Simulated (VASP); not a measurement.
**SnSe2: structure and properties in VASP**

Aim: relax SnSe2, then compute properties on the relaxed cell. The steps: rough relaxation of the start cell, relaxing cell and atoms (LDA), second relaxation, density, ELF and potential (LDA), bands along the symmetry lines (LDA), density of states (LDA), NMR shifts (LDA) and elastic constants (LDA). The start cell is built, not measured: it takes the structure of COD entry 9009120, SnS2 (space group 164 there), with some of its atoms replaced by other elements, volume scaled by an estimate.

Program: VASP 6.6.1. Level of theory: LDA; plane waves and PAW (Sn_d, Se). Results are calculated unless marked as measured.

**Measured values to reproduce.**

For SnSe2, CdI2-type layered (CVT-grown single crystal), “Temperature Dependent Excitonic Transition Energy and Enhanced Electron-Phonon Coupling in Layered Ternary SnS2-xSex Semiconductors with Fully Tunable Stoichiometry” (2021, pmc:8069899) gives, by HRTEM: lattice constant a 3.83 ± 0.02 Å [a from HRTEM images, limited precision; measurement temperature not stated]; lattice constant c 6.12 ± 0.02 Å [measurement temperature not stated].

## 1. The structure

Before any relaxation, the start is as follows. Symmetry: P-3m1, No. 164, trigonal system. The conventional cell has a = 3.707 Å, b = 3.707 Å, c = 5.978 Å, α = 90.00°, β = 90.00°, γ = 120.00°. Nearest to Sn lie 6 Se at 2.61 Å. Nearest to Se lie 3 Sn at 2.61 Å. It derives from SnS2. it takes the structure of COD entry 9009120, SnS2 (space group 164 there), with some of its atoms replaced by other elements, volume scaled by an estimate. Farther neighbours and most contacts between anions are not listed.

Coordinates:

```xyz
3
Lattice="3.7073 0.0000 0.0000 -1.8537 3.2107 0.0000 0.0000 0.0000 5.9782" Properties=species:S:1:pos:R:3 pbc="T T T"
Sn    0.0000    0.0000    0.0000
Se    0.0000    2.1404    1.4946
Se    1.8537    1.0702    4.4837
```

## 2. Rough relaxation of the start cell

The start is only an estimate, so a cheap relaxation brings it near a minimum before any careful run. LDA, the lowest rung, knows the local density alone.

The input, INCAR:

```
SYSTEM = SnSe2
PREC = Normal
ENCUT = 400
EDIFF = 1E-05
NELM = 60
ISMEAR = -1
SIGMA = 0.05
LREAL = .FALSE.
ALGO = Fast
GGA = CA
NBANDS = 19
LORBIT = 11
LWAVE = .FALSE.
LCHARG = .FALSE.
IBRION = 2
NSW = 40
ISIF = 3
EDIFFG = -0.04
```

The input, POSCAR:

```
SnSe2
1.0
    3.7073400000      0.0000000000      0.0000000000
   -1.8536700000      3.2106510000      0.0000000000
    0.0000000000      0.0000000000      5.9782010000
Sn Se
1 2
Direct
    0.0000000000      0.0000000000      0.0000000000
    0.3333333300      0.6666666700      0.2500000000
    0.6666666700      0.3333333300      0.7500000000
```

The input, KPOINTS:

```
Automatic mesh
0
Gamma
5 5 3
0 0 0
```

The projector-augmented-wave data sets are Sn_d and Se (LDA family, release 64).

Command:

```console
$ mpirun -np 1 vasp_std
```

Log:

```text
[banner, memory and clock lines left out]
running    1 mpi-ranks, on    1 nodes
 distrk:  each k-point on    1 cores,    1 groups
 distr:  one band on    1 cores,    1 groups

 POSCAR found type information on POSCAR SnSe
 POSCAR found :  2 types and       3 ions
 LDA part: xc-table for (Slater(with rela. corr.)+CA(PZ))
 , standard interpolation
 POSCAR, INCAR and KPOINTS ok, starting setup
 FFT: planning ... GRIDC
 FFT: planning ... GRID_SOFT
 FFT: planning ... GRID
 WAVECAR not read
 entering main loop
       N       E                     dE             d eps       ncg     rms          rms(c)
DAV:   1     0.187028945375E+03    0.18703E+03   -0.10886E+04   456   0.134E+03
DAV:   2     0.607160624070E+01   -0.18096E+03   -0.17449E+03   505   0.343E+02
DAV:   3    -0.133057927357E+02   -0.19377E+02   -0.18986E+02   555   0.109E+02
DAV:   4    -0.138939949146E+02   -0.58820E+00   -0.58713E+00   540   0.199E+01
DAV:   5    -0.139073813661E+02   -0.13386E-01   -0.13386E-01   616   0.315E+00    0.607E+00
RMM:   6    -0.136134553452E+02    0.29393E+00   -0.33259E-01   492   0.433E+00    0.372E+00
RMM:   7    -0.135681121478E+02    0.45343E-01   -0.21856E-01   472   0.221E+00    0.105E+00
RMM:   8    -0.135621447912E+02    0.59674E-02   -0.19864E-02   508   0.153E+00    0.162E-01
RMM:   9    -0.135620746345E+02    0.70157E-04   -0.28467E-03   520   0.477E-01    0.771E-02
RMM:  10    -0.135621105007E+02   -0.35866E-04   -0.70972E-04   529   0.272E-01    0.363E-02
RMM:  11    -0.135621363364E+02   -0.25836E-04   -0.18897E-04   520   0.120E-01    0.208E-02
RMM:  12    -0.135621280595E+02    0.82769E-05   -0.72743E-05   496   0.850E-02
   1 F= -.13562128E+02 E0= -.13562096E+02  d E =-.135621E+02
 curvature:   0.00 expect dE= 0.000E+00 dE for cont linesearch  0.000E+00
 trial: gam= 0.00000 g(F)=  0.152E+00 g(S)=  0.600E+00 ort = 0.000E+00 (trialstep = 0.100E+01)
 search vector abs. value=  0.753E+00
 bond charge predicted
       N       E                     dE             d eps       ncg     rms          rms(c)
DAV:   1    -0.180958961567E+02   -0.45338E+01   -0.12686E+02   579   0.201E+02    0.114E+01
RMM:   2    -0.146473271889E+02    0.34486E+01   -0.61775E+00   505   0.299E+01    0.568E+00
RMM:   3    -0.135611974107E+02    0.10861E+01   -0.44504E+00   487   0.232E+01    0.752E-01
RMM:   4    -0.135687690184E+02   -0.75716E-02   -0.43159E-01   531   0.586E+00    0.633E-01
RMM:   5    -0.135672150600E+02    0.15540E-02   -0.10444E-01   568   0.305E+00    0.537E-01
RMM:   6    -0.135623658640E+02    0.48492E-02   -0.24907E-02   522   0.172E+00    0.232E-01
RMM:   7    -0.135595772257E+02    0.27886E-02   -0.63635E-03   546   0.850E-01    0.696E-02
RMM:   8    -0.135597575172E+02   -0.18029E-03   -0.21844E-03   608   0.447E-01    0.485E-02
RMM:   9    -0.135597763664E+02   -0.18849E-04   -0.28234E-04   583   0.177E-01    0.418E-02
RMM:  10    -0.135597816737E+02   -0.53073E-05   -0.18818E-04   479   0.159E-01    0.399E-02
RMM:  11    -0.135598613679E+02   -0.79694E-04   -0.84780E-04   503   0.319E-01    0.638E-02
RMM:  12    -0.135598336157E+02    0.27752E-04   -0.45010E-05   483   0.620E-02    0.592E-02
RMM:  13    -0.135597769029E+02    0.56713E-04   -0.50981E-05   375   0.789E-02    0.403E-02
RMM:  14    -0.135597486814E+02    0.28221E-04   -0.47186E-05   375   0.769E-02    0.193E-02
RMM:  15    -0.135597429672E+02    0.57142E-05   -0.34998E-05   371   0.645E-02
   2 F= -.13559743E+02 E0= -.13558668E+02  d E =0.238509E-02
[... from here on, the cycles between the ionic steps are left out ...]
   3 F= -.13732343E+02 E0= -.13732180E+02  d E =-.170215E+00
   4 F= -.13732461E+02 E0= -.13732306E+02  d E =-.170333E+00
   5 F= -.13733323E+02 E0= -.13733154E+02  d E =-.861511E-03
   6 F= -.13735391E+02 E0= -.13735177E+02  d E =-.292959E-02
   7 F= -.13737014E+02 E0= -.13736664E+02  d E =-.455284E-02
   8 F= -.13737611E+02 E0= -.13737232E+02  d E =-.596963E-03
   9 F= -.13738477E+02 E0= -.13737977E+02  d E =-.146271E-02
  10 F= -.13739166E+02 E0= -.13738634E+02  d E =-.689543E-03
 trial-energy change:   -0.000690  1 .order   -0.000739   -0.001027   -0.000451
 step:   0.8670(harm=  0.8670)  dis= 0.00273  next Energy=   -13.739392 (dE=-0.915E-03)
 bond charge predicted
       N       E                     dE             d eps       ncg     rms          rms(c)
DAV:   1    -0.137414462941E+02   -0.22822E-02   -0.72297E-02   538   0.259E+00    0.238E-01
RMM:   2    -0.137399059638E+02    0.15403E-02   -0.39124E-03   496   0.589E-01    0.131E-01
RMM:   3    -0.137393744409E+02    0.53152E-03   -0.12705E-03   470   0.291E-01    0.397E-02
RMM:   4    -0.137393598919E+02    0.14549E-04   -0.25563E-04   527   0.128E-01    0.170E-02
RMM:   5    -0.137393613460E+02   -0.14541E-05   -0.42192E-05   475   0.607E-02
  11 F= -.13739361E+02 E0= -.13738791E+02  d E =-.884628E-03
 curvature:  -1.11 expect dE=-0.325E-04 dE for cont linesearch -0.400E-05
 trial: gam= 0.00075 g(F)=  0.664E-06 g(S)=  0.287E-04 ort = 0.140E-03 (trialstep = 0.563E+00)
 search vector abs. value=  0.296E-04
 reached required accuracy - stopping structural energy minimisation
```

Wall time 23 s (1 MPI rank of Intel Xeon Platinum 8375C at 2.90GHz (Ice Lake), shared host); peak memory 0.13 GiB.

The logs omit lines about the potential files and the build; timing stands in the text.

OUTCAR, selected parts (step 2):

```text
ion  position               nearest neighbor table
   1  0.000  0.000  0.000-   2 2.61   3 2.61   3 2.61   2 2.61   3 2.61   2 2.61
   2  0.333  0.667  0.250-   1 2.61   1 2.61   1 2.61
   3  0.667  0.333  0.750-   1 2.61   1 2.61   1 2.61

  LATTYP: Found a hexagonal cell.
 ALAT       =     3.7073400000
 C/A-ratio  =     1.6125310870

 Subroutine GETGRP returns: Found 12 space group operations
 (whereof 12 operations were pure point group operations)

The static configuration has the point symmetry D_3d.

 Found     12 irreducible k-points:

   k-points           NKPTS =     12   k-points in BZ     NKDIM =     12   number of bands    NBANDS=     19

   dimension x,y,z NGX =    18 NGY =   18 NGZ =   30
   dimension x,y,z NGXF=    36 NGYF=   36 NGZF=   60

   ENCUT  =  400.0 eV  29.40 Ry    5.42 a.u.   6.05  6.05  9.75*2*pi/ulx,y,z

   NELECT =      26.0000    total number of electrons

 k-points in reciprocal lattice and weights: Automatic mesh
   0.00000000  0.00000000  0.00000000       0.013
   0.20000000  0.00000000  0.00000000       0.080
   0.40000000  0.00000000  0.00000000       0.080
   0.20000000  0.20000000  0.00000000       0.080
   0.40000000  0.20000000  0.00000000       0.080
   0.00000000  0.00000000  0.33333333       0.027
   0.20000000  0.00000000  0.33333333       0.080
   0.00000000  0.20000000  0.33333333       0.080
   0.40000000  0.00000000  0.33333333       0.080
   0.00000000  0.40000000  0.33333333       0.080
   0.20000000  0.20000000  0.33333333       0.160
   0.40000000  0.20000000  0.33333333       0.160

 average (electrostatic) potential at core
       1-102.0234       2 -59.1783       3 -59.1783

 E-fermi :   4.7532

 k-point     1 :       0.0000    0.0000    0.0000
  band No.  band energies     occupation
    ...
      9       3.8799      2.00000
     10       3.8799      2.00000
     11       4.0892      2.00000
     12       4.0892      2.00000
     13       4.5670      1.95282
     14       5.3060      0.00003
     15       7.4077      0.00000
     16       9.0769      0.00000
     17       9.0769      0.00000
     18      12.7144      0.00000
    ...

 k-point     2 :       0.2000    0.0000    0.0000
  band No.  band energies     occupation
    ...
      9       1.3232      2.00000
     10       2.5129      2.00000
     11       2.8089      2.00000
     12       4.4464      1.99568
     13       4.4981      1.98790
     14       6.6522      0.00000
     15       8.1197      0.00000
     16       9.4790      0.00000
     17       9.5304      0.00000
     18      11.2055      0.00000
    ...

 k-point     3 :       0.4000    0.0000    0.0000
  band No.  band energies     occupation
    ...
      9       0.2064      2.00000
     10       1.2358      2.00000
     11       1.9626      2.00000
     12       3.2973      2.00000
     13       4.3036      1.99975
     14       5.8095      0.00000
     15       8.1266      0.00000
     16       9.5756      0.00000
     17       9.6946      0.00000
     18      11.3251      0.00000
    ...

  Total        0.0293139      0.0293139     -0.0081124      0.0000000      0.0000000     -0.0000000
  in kB        0.6285817      0.6285819     -0.1739555      0.0000000      0.0000000     -0.0000000
  external PRESSURE =       0.3610694 kB  Pullay stress =       0.0000000 kB

  energy-cutoff  :      400.00
  volume of cell :       74.72
      direct lattice vectors                 reciprocal lattice vectors
     3.804769600  0.000000000  0.000000000     0.262828004  0.151743800  0.000000000
    -1.902384800  3.295027539  0.000000000    -0.000000000  0.303487600  0.000000000
    -0.000000000 -0.000000000  5.959850474    -0.000000000 -0.000000000  0.167789444

 POSITION                                       TOTAL-FORCE (eV/Angst)
 -----------------------------------------------------------------------------------
      1.90238      3.29503      0.00000         0.000000     -0.000000      0.000000
     -0.00000      2.19669      1.57142         0.000000      0.000000     -0.002622
      1.90238      1.09834      4.38843        -0.000000     -0.000000      0.002622
 -----------------------------------------------------------------------------------
    total drift:                               -0.000000      0.000000      0.000000

  FREE ENERGIE OF THE ION-ELECTRON SYSTEM (eV)
  ---------------------------------------------------
  free  energy   TOTEN  =       -13.7393613460 eV

  energy  without entropy=      -13.7382199463  energy(sigma->0) =      -13.73879065

 reached required accuracy - stopping structural energy minimisation

 total charge
# of ion       s       p       d       tot
------------------------------------------
    1        1.077   1.058  10.102  12.237
    2        1.490   2.307   0.030   3.826
    3        1.490   2.307   0.030   3.826
--------------------------------------------------
tot          4.057   5.672  10.161  19.890

[... 3 further parts left out ...]
```

The gap is read on the k-mesh alone, so it is an upper bound where the band edges lie off the mesh. The bonds form layers, held to each other by dispersion, which LDA lacks; its overbinding stands in for it by accident. This relaxation is a rough one on cheap settings, only to bring the start near its minimum. The run keeps the 12 symmetry operations of its start, so it cannot find a distortion of lower symmetry.

The steps of the relaxation:

| step | energy less that of the first step (eV) | largest force (eV/Å) | pressure (GPa) | volume (Å³) |
| --- | --- | --- | --- | --- |
| 1 | 0.0000 | 1.2565 | 7.94 | 71.16 |
| 2 | 0.0024 | 0.8319 | -6.01 | 83.96 |
| 3 | -0.1702 | 0.0670 | -0.37 | 77.09 |
| 4 | -0.1703 | 0.0958 | -0.07 | 76.91 |
| 5 | -0.1712 | 0.0862 | -0.17 | 76.73 |
| 6 | -0.1733 | 0.0557 | 0.07 | 76.18 |
| 7 | -0.1749 | 0.0089 | 0.30 | 75.10 |
| 8 | -0.1755 | 0.0228 | 0.10 | 75.10 |
| 9 | -0.1763 | 0.0679 | -0.26 | 75.10 |
| 10 | -0.1770 | 0.0300 | -0.09 | 74.88 |
| 11 | -0.1772 | 0.0026 | 0.04 | 74.72 |

| conventional cell, symmetrised | before | after | change |
| --- | --- | --- | --- |
| a (Å) | 3.707 | 3.805 | +2.6 % |
| b (Å) | 3.707 | 3.805 | +2.6 % |
| c (Å) | 5.978 | 5.960 | -0.3 % |
| volume (Å³/atom) | 23.72 | 24.91 | +5.0 % |

The atoms that moved most (Å, as changes of fractional coordinates times the final cell):

```csv
atom,dx,dy,dz,length
Se2,0.000,0.000,0.081,0.081
Se3,0.000,0.000,-0.081,0.081
```

Final coordinates:

```xyz
3
Lattice="3.8048 0.0000 0.0000 -1.9024 3.2950 0.0000 0.0000 0.0000 5.9599" Properties=species:S:1:pos:R:3 pbc="T T T"
Sn    0.0000    0.0000    0.0000
Se    0.0000    2.1967    1.5714
Se    1.9024    1.0983    4.3884
```

A gap read on the k-mesh alone can miss the band edges.

Numbers from this step:

- electrons: 26
- bands: 19
- irreducible k-points: 12
- symmetry operations: 12
- free energy (TOTEN): -13.74 eV
- energy at zero smearing: -13.74 eV
- Fermi energy: 4.753 eV
- pressure: 0.03611 GPa
- metallic: no
- valence top at k: 0, 0, 0
- conduction bottom at k: 0, 0.4, 0.3333
- least direct gap at k: 0, 0, 0
- SCF cycles over all ionic steps: 80
- gap on the k-mesh: 0.4044 eV
- least direct gap on the k-mesh: 0.7390 eV

It ends with a largest force of 0.003 eV/Å and a pressure of 0.04 GPa.

(Continued in part 2 of 6.)

[Lines on the potential files, build, host, timing and source positions are cut from VASP's logs without a mark.]

[Logs are printed without paths, hosts, clocks, repeated set-up lines and the standing remarks that a program may print on its own settings, such as how far it seeks lower states.]

[Hosts, paths, dates, database ids (printed as entryN), source tags and the programs' standing remarks are cut or masked in the printed files.]

[A measured line is paired with the nearest computed mode of its activity, which favours agreement.]

[In band tables of VASP the shares of atoms and orbitals are scaled to a sum of 1 inside the atoms' spheres.]
